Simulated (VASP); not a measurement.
# LuPd (Pm-3m) in VASP: single point with r2SCAN

Aim: the single point of LuPd with r2SCAN.

Everything below comes from runs of VASP 6.6.1. Logs are shortened: lines on timing, memory, paths and dates and some standing lists are left out, and cuts for length are marked.

## 1. The cell of the first run

It takes space group Pm-3m (No. 221, cubic). Conventional cell: a = 3.419 Å, b = 3.419 Å, c = 3.419 Å, α = 90.00°, β = 90.00°, γ = 90.00°. Lu (site symmetry m-3m) is surrounded by 8 Pd at 2.96 Å. Pd (site symmetry m-3m) has 8 Lu at 2.96 Å as nearest neighbours.

## 2. Single point, r2SCAN (cell and atoms relaxed by PAW)

Input file POSCAR:

```
LuPd
1.0
    3.4189644879      0.0000000000      0.0000000000
    0.0000000000      3.4189644879      0.0000000000
    0.0000000000      0.0000000000      3.4189644879
Lu Pd
1 1
Direct
    0.0000000000      0.0000000000      0.0000000000
    0.5000000000      0.5000000000      0.5000000000
```

Input file INCAR.step1:

```
PREC     = Accurate       # precision mode
ENCUT    = 520            # plane-wave cutoff, eV
ISMEAR   = -1             # smearing method
SIGMA    = 0.1            # smearing width, eV
LREAL    = False          # projectors in reciprocal space
LASPH    = True           # aspherical terms in the spheres
NELM     = 60             # most SCF steps
NBANDS   = 24             # bands
GGA      = PE             # functional
ALGO     = Normal         # electronic algorithm
EDIFF    = 1E-4           # SCF threshold, eV
LWAVE    = True           # write WAVECAR
LCHARG   = False          # write CHGCAR
```

Input file INCAR.step2:

```
PREC     = Accurate       # precision mode
ENCUT    = 520            # plane-wave cutoff, eV
EDIFF    = 1E-7           # SCF threshold, eV
ISMEAR   = -1             # smearing method
SIGMA    = 0.1            # smearing width, eV
LREAL    = False          # projectors in reciprocal space
LASPH    = True           # aspherical terms in the spheres
NELM     = 60             # most SCF steps
ALGO     = Normal         # electronic algorithm
ISIF     = 2              # what is computed and relaxed
LWAVE    = False          # write WAVECAR
LCHARG   = True           # write CHGCAR
METAGGA  = R2SCAN         # meta-GGA
LMIXTAU  = True         
LELF     = True           # ELF
LVHAR    = True         
NBANDS   = 24             # bands
ISTART   = 1
```

Input file KPOINTS:

```
regular mesh
0
Gamma
  10 10 10
```

Potentials or basis: VASP PAW PBE potentials, release 64 (Lu, Pd).

The run is started by

```
$ cat potpaw_PBE.64/Lu/POTCAR potpaw_PBE.64/Pd/POTCAR > POTCAR
$ cp INCAR.step1 INCAR
$ mpirun -np 1 vasp_std > vasp.out
$ cp INCAR.step2 INCAR
$ mpirun -np 1 vasp_std > vasp.out
```

OUTCAR:

```text
PREC = Accurate
   ENCUT = 520
   EDIFF = 1E-7
   ISMEAR = -1
   LREAL = False
   LASPH = True
   NELM = 60
   ISIF = 2
   METAGGA = R2SCAN
   ISTART = 1

 ion  position               nearest neighbor table
   1  0.000  0.000  0.000-   2 2.96   2 2.96   2 2.96   2 2.96   2 2.96   2 2.96   2 2.96   2 2.96

   2  0.500  0.500  0.500-   1 2.96   1 2.96   1 2.96   1 2.96   1 2.96   1 2.96   1 2.96   1 2.96

  LATTYP: Found a simple cubic cell.
 ALAT       =     3.4189644879

  Lattice vectors:

 A1 = (   3.4189644879,   0.0000000000,   0.0000000000)
 A2 = (   0.0000000000,   3.4189644879,   0.0000000000)
 A3 = (   0.0000000000,   0.0000000000,   3.4189644879)

Analysis of symmetry for initial positions (statically):
=====================================================================
 Subroutine PRICEL returns:
 Original cell was already a primitive cell.

 Routine SETGRP: Setting up the symmetry group for a
 simple cubic supercell.

 Subroutine GETGRP returns: Found 48 space group operations
 (whereof 48 operations were pure point group operations)
 out of a pool of 48 trial point group operations.

The static configuration has the point symmetry O_h .

Analysis of symmetry for dynamics (positions and initial velocities):
=====================================================================
 Subroutine PRICEL returns:
 Original cell was already a primitive cell.

 Routine SETGRP: Setting up the symmetry group for a
 simple cubic supercell.

 Subroutine GETGRP returns: Found 48 space group operations
 (whereof 48 operations were pure point group operations)
 out of a pool of 48 trial point group operations.

The dynamic configuration has the point symmetry O_h .

 Subroutine INISYM returns: Found 48 space group operations
 (whereof 48 operations are pure point group operations),
 and found     1 'primitive' translations

----------------------------------------------------------------------------------------

                                     Primitive cell

  volume of cell :      39.9654

  direct lattice vectors                    reciprocal lattice vectors
     3.418964488  0.000000000  0.000000000     0.292486220  0.000000000  0.000000000
     0.000000000  3.418964488  0.000000000     0.000000000  0.292486220  0.000000000
     0.000000000  0.000000000  3.418964488     0.000000000  0.000000000  0.292486220

  length of vectors
     3.418964488  3.418964488  3.418964488     0.292486220  0.292486220  0.292486220

  position of ions in fractional coordinates (direct lattice)
     0.000000000  0.000000000  0.000000000
     0.500000000  0.500000000  0.500000000

  ion indices of the primitive-cell ions
   primitive index   ion index
                 1           1
                 2           2

----------------------------------------------------------------------------------------

 KPOINTS: regular mesh

Automatic generation of k-mesh.
 Grid dimensions read from file:
 generate k-points for:   10   10   10

 Generating k-lattice:

  Cartesian coordinates                     Fractional coordinates (reciprocal lattice)
     0.029248622  0.000000000  0.000000000     0.100000000  0.000000000  0.000000000
     0.000000000  0.029248622  0.000000000     0.000000000  0.100000000  0.000000000
     0.000000000  0.000000000  0.029248622     0.000000000  0.000000000  0.100000000

  Length of vectors
     0.029248622  0.029248622  0.029248622

  Shift w.r.t. Gamma in fractional coordinates (k-lattice)
     0.000000000  0.000000000  0.000000000

 Subroutine IBZKPT returns following result:
 ===========================================

 Found     56 irreducible k-points:

 Following reciprocal coordinates:
            Coordinates               Weight
  0.000000  0.000000  0.000000      1.000000
  0.100000  0.000000  0.000000      6.000000
  0.200000  0.000000  0.000000      6.000000
  0.300000  0.000000  0.000000      6.000000
  0.400000  0.000000  0.000000      6.000000
  0.500000  0.000000  0.000000      3.000000
[... 16 lines left out ...]
  0.200000  0.100000  0.100000     24.000000
  0.300000  0.100000  0.100000     24.000000
 [... further k-points ...]
   k-points           NKPTS =     56   k-points in BZ     NKDIM =     56   number of bands    NBANDS=     24
   number of dos      NEDOS =    301   number of ions     NIONS =      2
   total plane-waves  NPLWV =  21952
   dimension x,y,z NGX =    28 NGY =   28 NGZ =   28
   dimension x,y,z NGXF=    56 NGYF=   56 NGZF=   56
   ions per type =               1   1
   NGX,Y,Z   is equivalent  to a cutoff of  13.61, 13.61, 13.61 a.u.
   NGXF,Y,Z  is equivalent  to a cutoff of  27.23, 27.23, 27.23 a.u.
 SYSTEM =  unknown system
   PREC   = accura    normal or accurate (medium, high low for compatibility)
   ISTART =      1    job   : 0-new  1-cont  2-samecut
   ICHARG =      0    charge: 1-file 2-atom 10-const
   ISPIN  =      1    spin polarized calculation?
   LNONCOLLINEAR =      F non collinear calculations
   LSORBIT =      F    spin-orbit coupling
   LASPH  =      T    aspherical Exc in radial PAW
   ENCUT  =  520.0 eV  38.22 Ry    6.18 a.u.   6.36  6.36  6.36*2*pi/ulx,y,z
   NELM   =     60;   NELMIN=  2; NELMDL=  0     # of ELM steps
   EDIFF  = 0.1E-06   stopping-criterion for ELM
   LREAL  =      F    real-space projection
   EDIFFG = 0.1E-05   stopping-criterion for IOM
   NSW    =      0    number of steps for IOM
   IBRION =     -1    ionic relax: 0-MD 1-quasi-New 2-CG
   NFREE  =      0    steps in history (QN), initial steepest desc. (CG)
   ISIF   =      2    stress and relaxation
   ISYM   =      2    0-nonsym 1-usesym 2-fastsym
   POTIM  = 0.5000    time-step for ionic-motion
   TEBEG  =    0.0;   TEEND  =   0.0 temperature during run
   PSTRESS=    0.0 pullay stress
   NELECT =      35.0000    total number of electrons
   NUPDOWN=      -1.0000    fix difference up-down
   EMIN   =  10.00;   EMAX   =-10.00  energy-range for DOS
   EFERMI =   0.00;   METHOD = LEGACY
   ISMEAR =    -1;   SIGMA  =   0.10  broadening in eV -4-tet -1-fermi 0-gaus
   EFERMI_NEDOS =   21; number of points for ismear=-14 and -15
   IALGO  =     38    algorithm
   IMIX   =      4    mixing-type and parameters
     AMIX     =   0.40;   BMIX     =  1.00
     AMIX_MAG =   1.60;   BMIX_MAG =  1.00
  volume/ion in A,a.u.               =      19.98       134.85
  Fermi-wavevector in a.u.,A,eV,Ry     =   1.566281  2.959841 33.378291  2.453235
  Thomas-Fermi vector in A             =   2.668632
   LORBIT       =      0    0 simple, 1 ext, 2 COOP (PROOUT), +10 PAW based schemes
   METAGGA = R2SCAN    functional components
   LHFCALC =     F    Hartree Fock is set to
   AEXX    =    0.0000 exact exchange contribution
   IVDW    =     0    specifies the selected vdW correction
   LEPSILON=     F    determine dielectric tensor
   LRPA    =     F    only Hartree local field effects (RPA)
 non-spin polarized calculation
  energy-cutoff  :      520.00
  volume of cell :       39.97
 maximum number of plane-waves:      1108
 NGX is ok and might be reduce to    28
   NGX = 13   NGY = 13   NGZ = 13

 number of electron      35.0000006 magnetization

 Free energy of the ion-electron system (eV)
  ---------------------------------------------------
  ext. energy  EPLUGINS =         0.00000000
  ---------------------------------------------------
  free energy    TOTEN  =       -62.92703199 eV

  energy without entropy =      -62.88290019  energy(sigma->0) =      -62.90496609

 E-fermi :   5.7994     XC(G=0): -13.0853

 val. band max:        5.7770772692   @ k =   0.5000   0.4000   0.3000
 cond. band min:       5.8149498212   @ k =   0.5000   0.4000   0.1000
 fundamental gap:      0.0378725520
 Fermi energy:         5.7994393717

 k-point     1 :       0.0000    0.0000    0.0000
  band No.  band energies     occupation
      1     -52.2995      2.00000
      2     -22.1915      2.00000
      3     -22.1915      2.00000
      4     -22.1915      2.00000
      5      -1.6061      2.00000
      6       0.5082      2.00000
[... 16 lines left out ...]
     23      13.3154      0.00000
     24      13.3154      0.00000

 k-point     2 :       0.1000    0.0000    0.0000
  band No.  band energies     occupation
      1     -52.2983      2.00000
      2     -22.2223      2.00000
      3     -22.1895      2.00000
      4     -22.1895      2.00000
      5      -1.4156      2.00000
      6       0.4790      2.00000
[... 16 lines left out ...]
     23      12.7477      0.00000
     24      14.3625      0.00000

 k-point     3 :       0.2000    0.0000    0.0000
  band No.  band energies     occupation
      1     -52.2952      2.00000
      2     -22.3020      2.00000
      3     -22.1842      2.00000
      4     -22.1842      2.00000
      5      -0.8670      2.00000
      6       0.4269      2.00000
[... 16 lines left out ...]
     23      11.8869      0.00000
     24      15.9992      0.00000

 k-point     4 :       0.3000    0.0000    0.0000
  band No.  band energies     occupation
      1     -52.2914      2.00000
      2     -22.3987      2.00000
      3     -22.1777      2.00000
      4     -22.1777      2.00000
      5      -0.0362      2.00000
      6       0.3851      2.00000
[... 16 lines left out ...]
     23      11.8010      0.00000
     24      17.7539      0.00000

 k-point     5 :       0.4000    0.0000    0.0000
  band No.  band energies     occupation
      1     -52.2883      2.00000
      2     -22.4756      2.00000
      3     -22.1724      2.00000
      4     -22.1724      2.00000
      5       0.3605      2.00000
      6       0.4637      2.00000
[... 451 lines left out ...]
 k-point    22 :       0.1000    0.1000    0.1000
  band No.  band energies     occupation
      1     -52.2960      2.00000
      2     -22.2227      2.00000
      3     -22.2150      2.00000
      4     -22.2150      2.00000
      5      -1.0508      2.00000
      6       0.4766      2.00000
[... 16 lines left out ...]
     23      14.2914      0.00000
     24      14.2914      0.00000

 k-point    23 :       0.2000    0.1000    0.1000
  band No.  band energies     occupation
      1     -52.2930      2.00000
      2     -22.2963      2.00000
      3     -22.2127      2.00000
      4     -22.2096      2.00000
      5      -0.5382      2.00000
      6       0.4389      2.00000
[... 16 lines left out ...]
     23      13.3065      0.00000
     24      15.4674      0.00000

 k-point    24 :       0.3000    0.1000    0.1000
  band No.  band energies     occupation
      1     -52.2892      2.00000
      2     -22.3910      2.00000
      3     -22.2043      2.00000
      4     -22.2029      2.00000
      5       0.2058      2.00000
      6       0.4061      2.00000
[... 16 lines left out ...]
     23      12.6483      0.00000
     24      16.5262      0.00000

 [... further k-points ...]

------------------------ aborting loop because EDIFF is reached ----------------------------------------

  FORCE on cell =-STRESS in cart. coord.  units (eV):
  Direction    XX          YY          ZZ          XY          YZ          ZX
  --------------------------------------------------------------------------------------
  -------------------------------------------------------------------------------------
  Total        0.1528209      0.1528209      0.1528209      0.0000000      0.0000000     -0.0000000
  in kB        6.1264586      6.1264586      6.1264586      0.0000000      0.0000000     -0.0000000
  external PRESSURE =       6.1264586 kB  Pullay stress =       0.0000000 kB

 VOLUME and BASIS-vectors are now :
 -----------------------------------------------------------------------------
  energy-cutoff  :      520.00
  volume of cell :       39.97
      direct lattice vectors                 reciprocal lattice vectors
     3.418964488  0.000000000  0.000000000     0.292486220  0.000000000  0.000000000
     0.000000000  3.418964488  0.000000000     0.000000000  0.292486220  0.000000000
     0.000000000  0.000000000  3.418964488     0.000000000  0.000000000  0.292486220

 POSITION                                       TOTAL-FORCE (eV/Angst)
 -----------------------------------------------------------------------------------
      0.00000      0.00000      0.00000         0.000000      0.000000      0.000000
      1.70948      1.70948      1.70948         0.000000      0.000000      0.000000
 -----------------------------------------------------------------------------------
    total drift:                               -0.000000      0.000000      0.000000

  FREE ENERGIE OF THE ION-ELECTRON SYSTEM (eV)
  ---------------------------------------------------
  free  energy   TOTEN  =       -62.9270319863 eV

  energy  without entropy=      -62.8829001854  energy(sigma->0) =      -62.90496609
```

Wall time 3.9 min (1 thread of Intel Xeon Platinum 8375C at 2.90GHz (Ice Lake), shared host); peak memory 0.22 GiB.

Results:

```yaml
Free_energy: -62.9270 eV
Pressure: 0.6 GPa
Band_gap_on_the_k_mesh: none (metal or under the smearing width)
```

Caveat: the PAW data sets were made with another functional, which shifts forces and pressure a little. Spin-orbit coupling is left out, which matters for the levels of Lu.
